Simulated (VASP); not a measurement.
# LiPb (P4/mmm) in VASP: notebook, part 2 of 2

VASP 6.6.1. The steps go on from the part before.

### Step 3. Single point, r2SCAN (strain +0.025 along x and y, -0.025 along z)

Input file POSCAR:

```
LiPb
1.0
    3.6100500000      0.0000000000      0.0000000000
    0.0000000000      3.6100500000      0.0000000000
    0.0000000000      0.0000000000      3.4339500000
Li Pb
1 1
Direct
    0.5000000000      0.5000000000      0.5000000000
    0.0000000000      0.0000000000      0.0000000000
```

Input file INCAR.step1:

```
SYSTEM = LiPb
ALGO     = Normal         ! electronic algorithm
EDIFF    = 1E-4           ! SCF threshold, eV
ENCUT    = 520            ! plane-wave cutoff, eV
GGA      = PE             ! functional
ISMEAR   = 0              ! smearing method
LASPH    = .TRUE.         ! aspherical terms in the spheres
LCHARG   = .FALSE.        ! write CHGCAR
LREAL    = .FALSE.        ! projectors in reciprocal space
LWAVE    = .TRUE.         ! write WAVECAR
NBANDS   = 16             ! bands
NELM     = 80             ! most SCF steps
PREC     = Accurate       ! precision mode
SIGMA    = 0.15           ! smearing width, eV
```

Input file INCAR.step2:

```
SYSTEM = LiPb
ALGO     = Normal         ! electronic algorithm
EDIFF    = 1E-7           ! SCF threshold, eV
ENCUT    = 520            ! plane-wave cutoff, eV
ISIF     = 2              ! what is computed and relaxed
ISMEAR   = 0              ! smearing method
ISTART   = 1            
LASPH    = .TRUE.         ! aspherical terms in the spheres
LCHARG   = .TRUE.         ! write CHGCAR
LELF     = .TRUE.         ! ELF
LMIXTAU  = .TRUE.       
LREAL    = .FALSE.        ! projectors in reciprocal space
LVHAR    = .TRUE.       
LWAVE    = .FALSE.        ! write WAVECAR
METAGGA  = R2SCAN         ! meta-GGA
NBANDS   = 16             ! bands
NELM     = 80             ! most SCF steps
PREC     = Accurate       ! precision mode
SIGMA    = 0.15           ! smearing width, eV
```

Input file KPOINTS:

```
k-points
0
G
  14 14 14
  0 0 0
```

Potentials or basis: VASP PAW PBE potentials, release 64 (Li_sv, Pb_d).

Started as:

```sh
cat potpaw_PBE.64/Li_sv/POTCAR potpaw_PBE.64/Pb_d/POTCAR > POTCAR
cp INCAR.step1 INCAR
mpirun -np 1 vasp_std > vasp.out
cp INCAR.step2 INCAR
mpirun -np 1 vasp_std > vasp.out
```

OUTCAR:

```text
SYSTEM = LiPb
   EDIFF = 1E-7
   ENCUT = 520
   ISIF = 2
   ISMEAR = 0
   ISTART = 1
   LASPH = .TRUE.
   LREAL = .FALSE.
   METAGGA = R2SCAN
   NELM = 80
   PREC = Accurate

 ion  position               nearest neighbor table
   1  0.500  0.500  0.500-   2 3.08   2 3.08   2 3.08   2 3.08   2 3.08   2 3.08   2 3.08   2 3.08

   2  0.000  0.000  0.000-   1 3.08   1 3.08   1 3.08   1 3.08   1 3.08   1 3.08   1 3.08   1 3.08

  LATTYP: Found a simple tetragonal cell.
 ALAT       =     3.6100500000
 C/A-ratio  =     0.9512195122

  Lattice vectors:

 A1 = (   3.6100500000,   0.0000000000,   0.0000000000)
 A2 = (   0.0000000000,   3.6100500000,   0.0000000000)
 A3 = (   0.0000000000,   0.0000000000,   3.4339500000)

Analysis of symmetry for initial positions (statically):
=====================================================================
 Subroutine PRICEL returns:
 Original cell was already a primitive cell.

 Routine SETGRP: Setting up the symmetry group for a
 simple tetragonal supercell.

 Subroutine GETGRP returns: Found 16 space group operations
 (whereof 16 operations were pure point group operations)
 out of a pool of 16 trial point group operations.

The static configuration has the point symmetry D_4h.

Analysis of symmetry for dynamics (positions and initial velocities):
=====================================================================
 Subroutine PRICEL returns:
 Original cell was already a primitive cell.

 Routine SETGRP: Setting up the symmetry group for a
 simple tetragonal supercell.

 Subroutine GETGRP returns: Found 16 space group operations
 (whereof 16 operations were pure point group operations)
 out of a pool of 16 trial point group operations.

The dynamic configuration has the point symmetry D_4h.

 Subroutine INISYM returns: Found 16 space group operations
 (whereof 16 operations are pure point group operations),
 and found     1 'primitive' translations

----------------------------------------------------------------------------------------

                                     Primitive cell

  volume of cell :      44.7528

  direct lattice vectors                    reciprocal lattice vectors
     3.610050000  0.000000000  0.000000000     0.277004474  0.000000000  0.000000000
     0.000000000  3.610050000  0.000000000     0.000000000  0.277004474  0.000000000
     0.000000000  0.000000000  3.433950000     0.000000000  0.000000000  0.291209831

  length of vectors
     3.610050000  3.610050000  3.433950000     0.277004474  0.277004474  0.291209831

  position of ions in fractional coordinates (direct lattice)
     0.500000000  0.500000000  0.500000000
     0.000000000  0.000000000  0.000000000

  ion indices of the primitive-cell ions
   primitive index   ion index
                 1           1
                 2           2

----------------------------------------------------------------------------------------

 KPOINTS: k-points

Automatic generation of k-mesh.
 Grid dimensions read from file:
 generate k-points for:   14   14   14

 Generating k-lattice:

  Cartesian coordinates                     Fractional coordinates (reciprocal lattice)
     0.019786034  0.000000000  0.000000000     0.071428571  0.000000000  0.000000000
     0.000000000  0.019786034  0.000000000     0.000000000  0.071428571  0.000000000
     0.000000000  0.000000000  0.020800702     0.000000000  0.000000000  0.071428571

  Length of vectors
     0.019786034  0.019786034  0.020800702

  Shift w.r.t. Gamma in fractional coordinates (k-lattice)
     0.000000000  0.000000000  0.000000000

 Subroutine IBZKPT returns following result:
 ===========================================

 Found    288 irreducible k-points:

 Following reciprocal coordinates:
            Coordinates               Weight
  0.000000  0.000000  0.000000      1.000000
  0.071429  0.000000  0.000000      4.000000
  0.142857  0.000000  0.000000      4.000000
  0.214286  0.000000  0.000000      4.000000
  0.285714  0.000000  0.000000      4.000000
  0.357143  0.000000  0.000000      4.000000
[... 16 lines left out ...]
  0.285714  0.214286  0.000000      8.000000
  0.357143  0.214286  0.000000      8.000000
 [... further k-points ...]
   k-points           NKPTS =    288   k-points in BZ     NKDIM =    288   number of bands    NBANDS=     16
   number of dos      NEDOS =    301   number of ions     NIONS =      2
   total plane-waves  NPLWV =  21952
   dimension x,y,z NGX =    28 NGY =   28 NGZ =   28
   dimension x,y,z NGXF=    56 NGYF=   56 NGZF=   56
   ions per type =               1   1
   NGX,Y,Z   is equivalent  to a cutoff of  12.89, 12.89, 13.56 a.u.
   NGXF,Y,Z  is equivalent  to a cutoff of  25.79, 25.79, 27.11 a.u.
 SYSTEM =  LiPb
   PREC   = accura    normal or accurate (medium, high low for compatibility)
   ISTART =      1    job   : 0-new  1-cont  2-samecut
   ICHARG =      0    charge: 1-file 2-atom 10-const
   ISPIN  =      1    spin polarized calculation?
   LNONCOLLINEAR =      F non collinear calculations
   LSORBIT =      F    spin-orbit coupling
   LASPH  =      T    aspherical Exc in radial PAW
   ENCUT  =  520.0 eV  38.22 Ry    6.18 a.u.   6.71  6.71  6.38*2*pi/ulx,y,z
   NELM   =     80;   NELMIN=  2; NELMDL=  0     # of ELM steps
   EDIFF  = 0.1E-06   stopping-criterion for ELM
   LREAL  =      F    real-space projection
   EDIFFG = 0.1E-05   stopping-criterion for IOM
   NSW    =      0    number of steps for IOM
   IBRION =     -1    ionic relax: 0-MD 1-quasi-New 2-CG
   NFREE  =      0    steps in history (QN), initial steepest desc. (CG)
   ISIF   =      2    stress and relaxation
   ISYM   =      2    0-nonsym 1-usesym 2-fastsym
   POTIM  = 0.5000    time-step for ionic-motion
   TEBEG  =    0.0;   TEEND  =   0.0 temperature during run
   PSTRESS=    0.0 pullay stress
   NELECT =      17.0000    total number of electrons
   NUPDOWN=      -1.0000    fix difference up-down
   EMIN   =  10.00;   EMAX   =-10.00  energy-range for DOS
   EFERMI =   0.00;   METHOD = LEGACY
   ISMEAR =     0;   SIGMA  =   0.15  broadening in eV -4-tet -1-fermi 0-gaus
   EFERMI_NEDOS =   21; number of points for ismear=-14 and -15
   IALGO  =     38    algorithm
   IMIX   =      4    mixing-type and parameters
     AMIX     =   0.40;   BMIX     =  1.00
     AMIX_MAG =   1.60;   BMIX_MAG =  1.00
  volume/ion in A,a.u.               =      22.38       151.00
  Fermi-wavevector in a.u.,A,eV,Ry     =   1.185635  2.240525 19.126122  1.405730
  Thomas-Fermi vector in A             =   2.321825
   LORBIT       =      0    0 simple, 1 ext, 2 COOP (PROOUT), +10 PAW based schemes
   METAGGA = R2SCAN    functional components
   LHFCALC =     F    Hartree Fock is set to
   AEXX    =    0.0000 exact exchange contribution
   IVDW    =     0    specifies the selected vdW correction
   LEPSILON=     F    determine dielectric tensor
   LRPA    =     F    only Hartree local field effects (RPA)
 non-spin polarized calculation
 Gauss-broadening in eV      SIGMA  =   0.15
  energy-cutoff  :      520.00
  volume of cell :       44.75
 maximum number of plane-waves:      1229
 NGX is ok and might be reduce to    28
   NGX = 13   NGY = 13   NGZ = 13

 number of electron      16.9999993 magnetization

 Free energy of the ion-electron system (eV)
  ---------------------------------------------------
  ext. energy  EPLUGINS =         0.00000000
  ---------------------------------------------------
  free energy    TOTEN  =       -59.32674104 eV

  energy without entropy =      -59.31989659  energy(sigma->0) =      -59.32331882

 E-fermi :   5.4214     XC(G=0): -10.1395

 val. band max:        5.3948539556   @ k =   0.4286   0.4286   0.3571
 cond. band min:       5.4217099608   @ k =   0.2857   0.2857   0.3571
 fundamental gap:      0.0268560052
 Fermi energy:         5.4214276894

 k-point     1 :       0.0000    0.0000    0.0000
  band No.  band energies     occupation
      1     -43.1046      2.00000
      2     -12.0954      2.00000
      3     -12.0332      2.00000
      4     -11.8136      2.00000
      5     -11.7911      2.00000
      6     -11.7911      2.00000
[... 8 lines left out ...]
     15      18.9977      0.00000
     16      19.6187      0.00000
[... 419 lines left out ...]
 k-point    24 :       0.3571    0.2143    0.0000
  band No.  band energies     occupation
      1     -43.1034      2.00000
      2     -12.0366      2.00000
      3     -11.9081      2.00000
      4     -11.8429      2.00000
      5     -11.8315      2.00000
      6     -11.8117      2.00000
[... 8 lines left out ...]
     15      17.0856      0.00000
     16      19.4745      0.00000

 [... further k-points ...]

------------------------ aborting loop because EDIFF is reached ----------------------------------------

  FORCE on cell =-STRESS in cart. coord.  units (eV):
  Direction    XX          YY          ZZ          XY          YZ          ZX
  --------------------------------------------------------------------------------------
  -------------------------------------------------------------------------------------
  Total       -0.3112160     -0.3112160      0.2821513      0.0000000      0.0000000      0.0000000
  in kB      -11.1417160    -11.1417160     10.1011816      0.0000000      0.0000000      0.0000000
  external PRESSURE =      -4.0607502 kB  Pullay stress =       0.0000000 kB

 VOLUME and BASIS-vectors are now :
 -----------------------------------------------------------------------------
  energy-cutoff  :      520.00
  volume of cell :       44.75
      direct lattice vectors                 reciprocal lattice vectors
     3.610050000  0.000000000  0.000000000     0.277004474  0.000000000  0.000000000
     0.000000000  3.610050000  0.000000000     0.000000000  0.277004474  0.000000000
     0.000000000  0.000000000  3.433950000     0.000000000  0.000000000  0.291209831

 POSITION                                       TOTAL-FORCE (eV/Angst)
 -----------------------------------------------------------------------------------
      1.80503      1.80503      1.71697         0.000000      0.000000      0.000000
      0.00000      0.00000      0.00000         0.000000      0.000000      0.000000
 -----------------------------------------------------------------------------------
    total drift:                                0.000000      0.000000      0.000000

  FREE ENERGIE OF THE ION-ELECTRON SYSTEM (eV)
  ---------------------------------------------------
  free  energy   TOTEN  =       -59.3267410390 eV

  energy  without entropy=      -59.3198965948  energy(sigma->0) =      -59.32331882
```

Wall time 17 min (1 thread of Oxide Virtual Turin-like, shared host); peak memory 0.28 GiB.

What came out:

```
Free energy            : -59.3267 eV
Band gap on the k mesh : zero (an odd number of electrons rules out a gap without spin polarisation)
```

Levels at points of the mesh, in eV from the Fermi level:
| k point | band 5 | band 6 | band 7 | band 8 | band 9 | band 10 | band 11 | band 12 | band 13 | band 14 |
| --- | --- | --- | --- | --- | --- | --- | --- | --- | --- | --- |
| (0.00, 0.00, 0.00) | -17.21 | -17.21 | -11.03 | 2.03 | 2.03 | 3.24 | 5.88 | 6.43 | 7.48 | 13.58 |
| (0.50, 0.00, 0.00) | -17.27 | -17.21 | -9.55 | -4.19 | 4.23 | 5.47 | 6.63 | 7.57 | 8.68 | 8.73 |
| (0.50, 0.50, 0.00) | -17.27 | -17.11 | -7.89 | -3.04 | -3.04 | 2.47 | 7.29 | 9.90 | 10.36 | 10.36 |
| (0.00, 0.00, 0.50) | -17.22 | -17.21 | -9.11 | -4.14 | 4.63 | 4.63 | 6.23 | 7.84 | 7.84 | 8.64 |
| (0.50, 0.00, 0.50) | -17.29 | -17.07 | -7.44 | -3.01 | -2.75 | 2.77 | 6.45 | 9.09 | 9.31 | 9.45 |
| (0.50, 0.50, 0.50) | -17.10 | -17.06 | -5.89 | -1.02 | -0.58 | -0.58 | 2.74 | 2.90 | 2.90 | 7.18 |

Caveat: the cell differs from its parent crystal (strain +0.025 along x and y, -0.025 along z); the cutoff is under 1.25 times the usual one of these potentials, so pressure, stress and relaxed cells hold a basis-set (Pulay) error; the PAW data sets were made with another functional, which shifts forces and pressure a little; spin-orbit coupling is left out, which moves the levels of the heavy elements.

The gap in the log of VASP goes by the Fermi energy; the results here count the filled bands.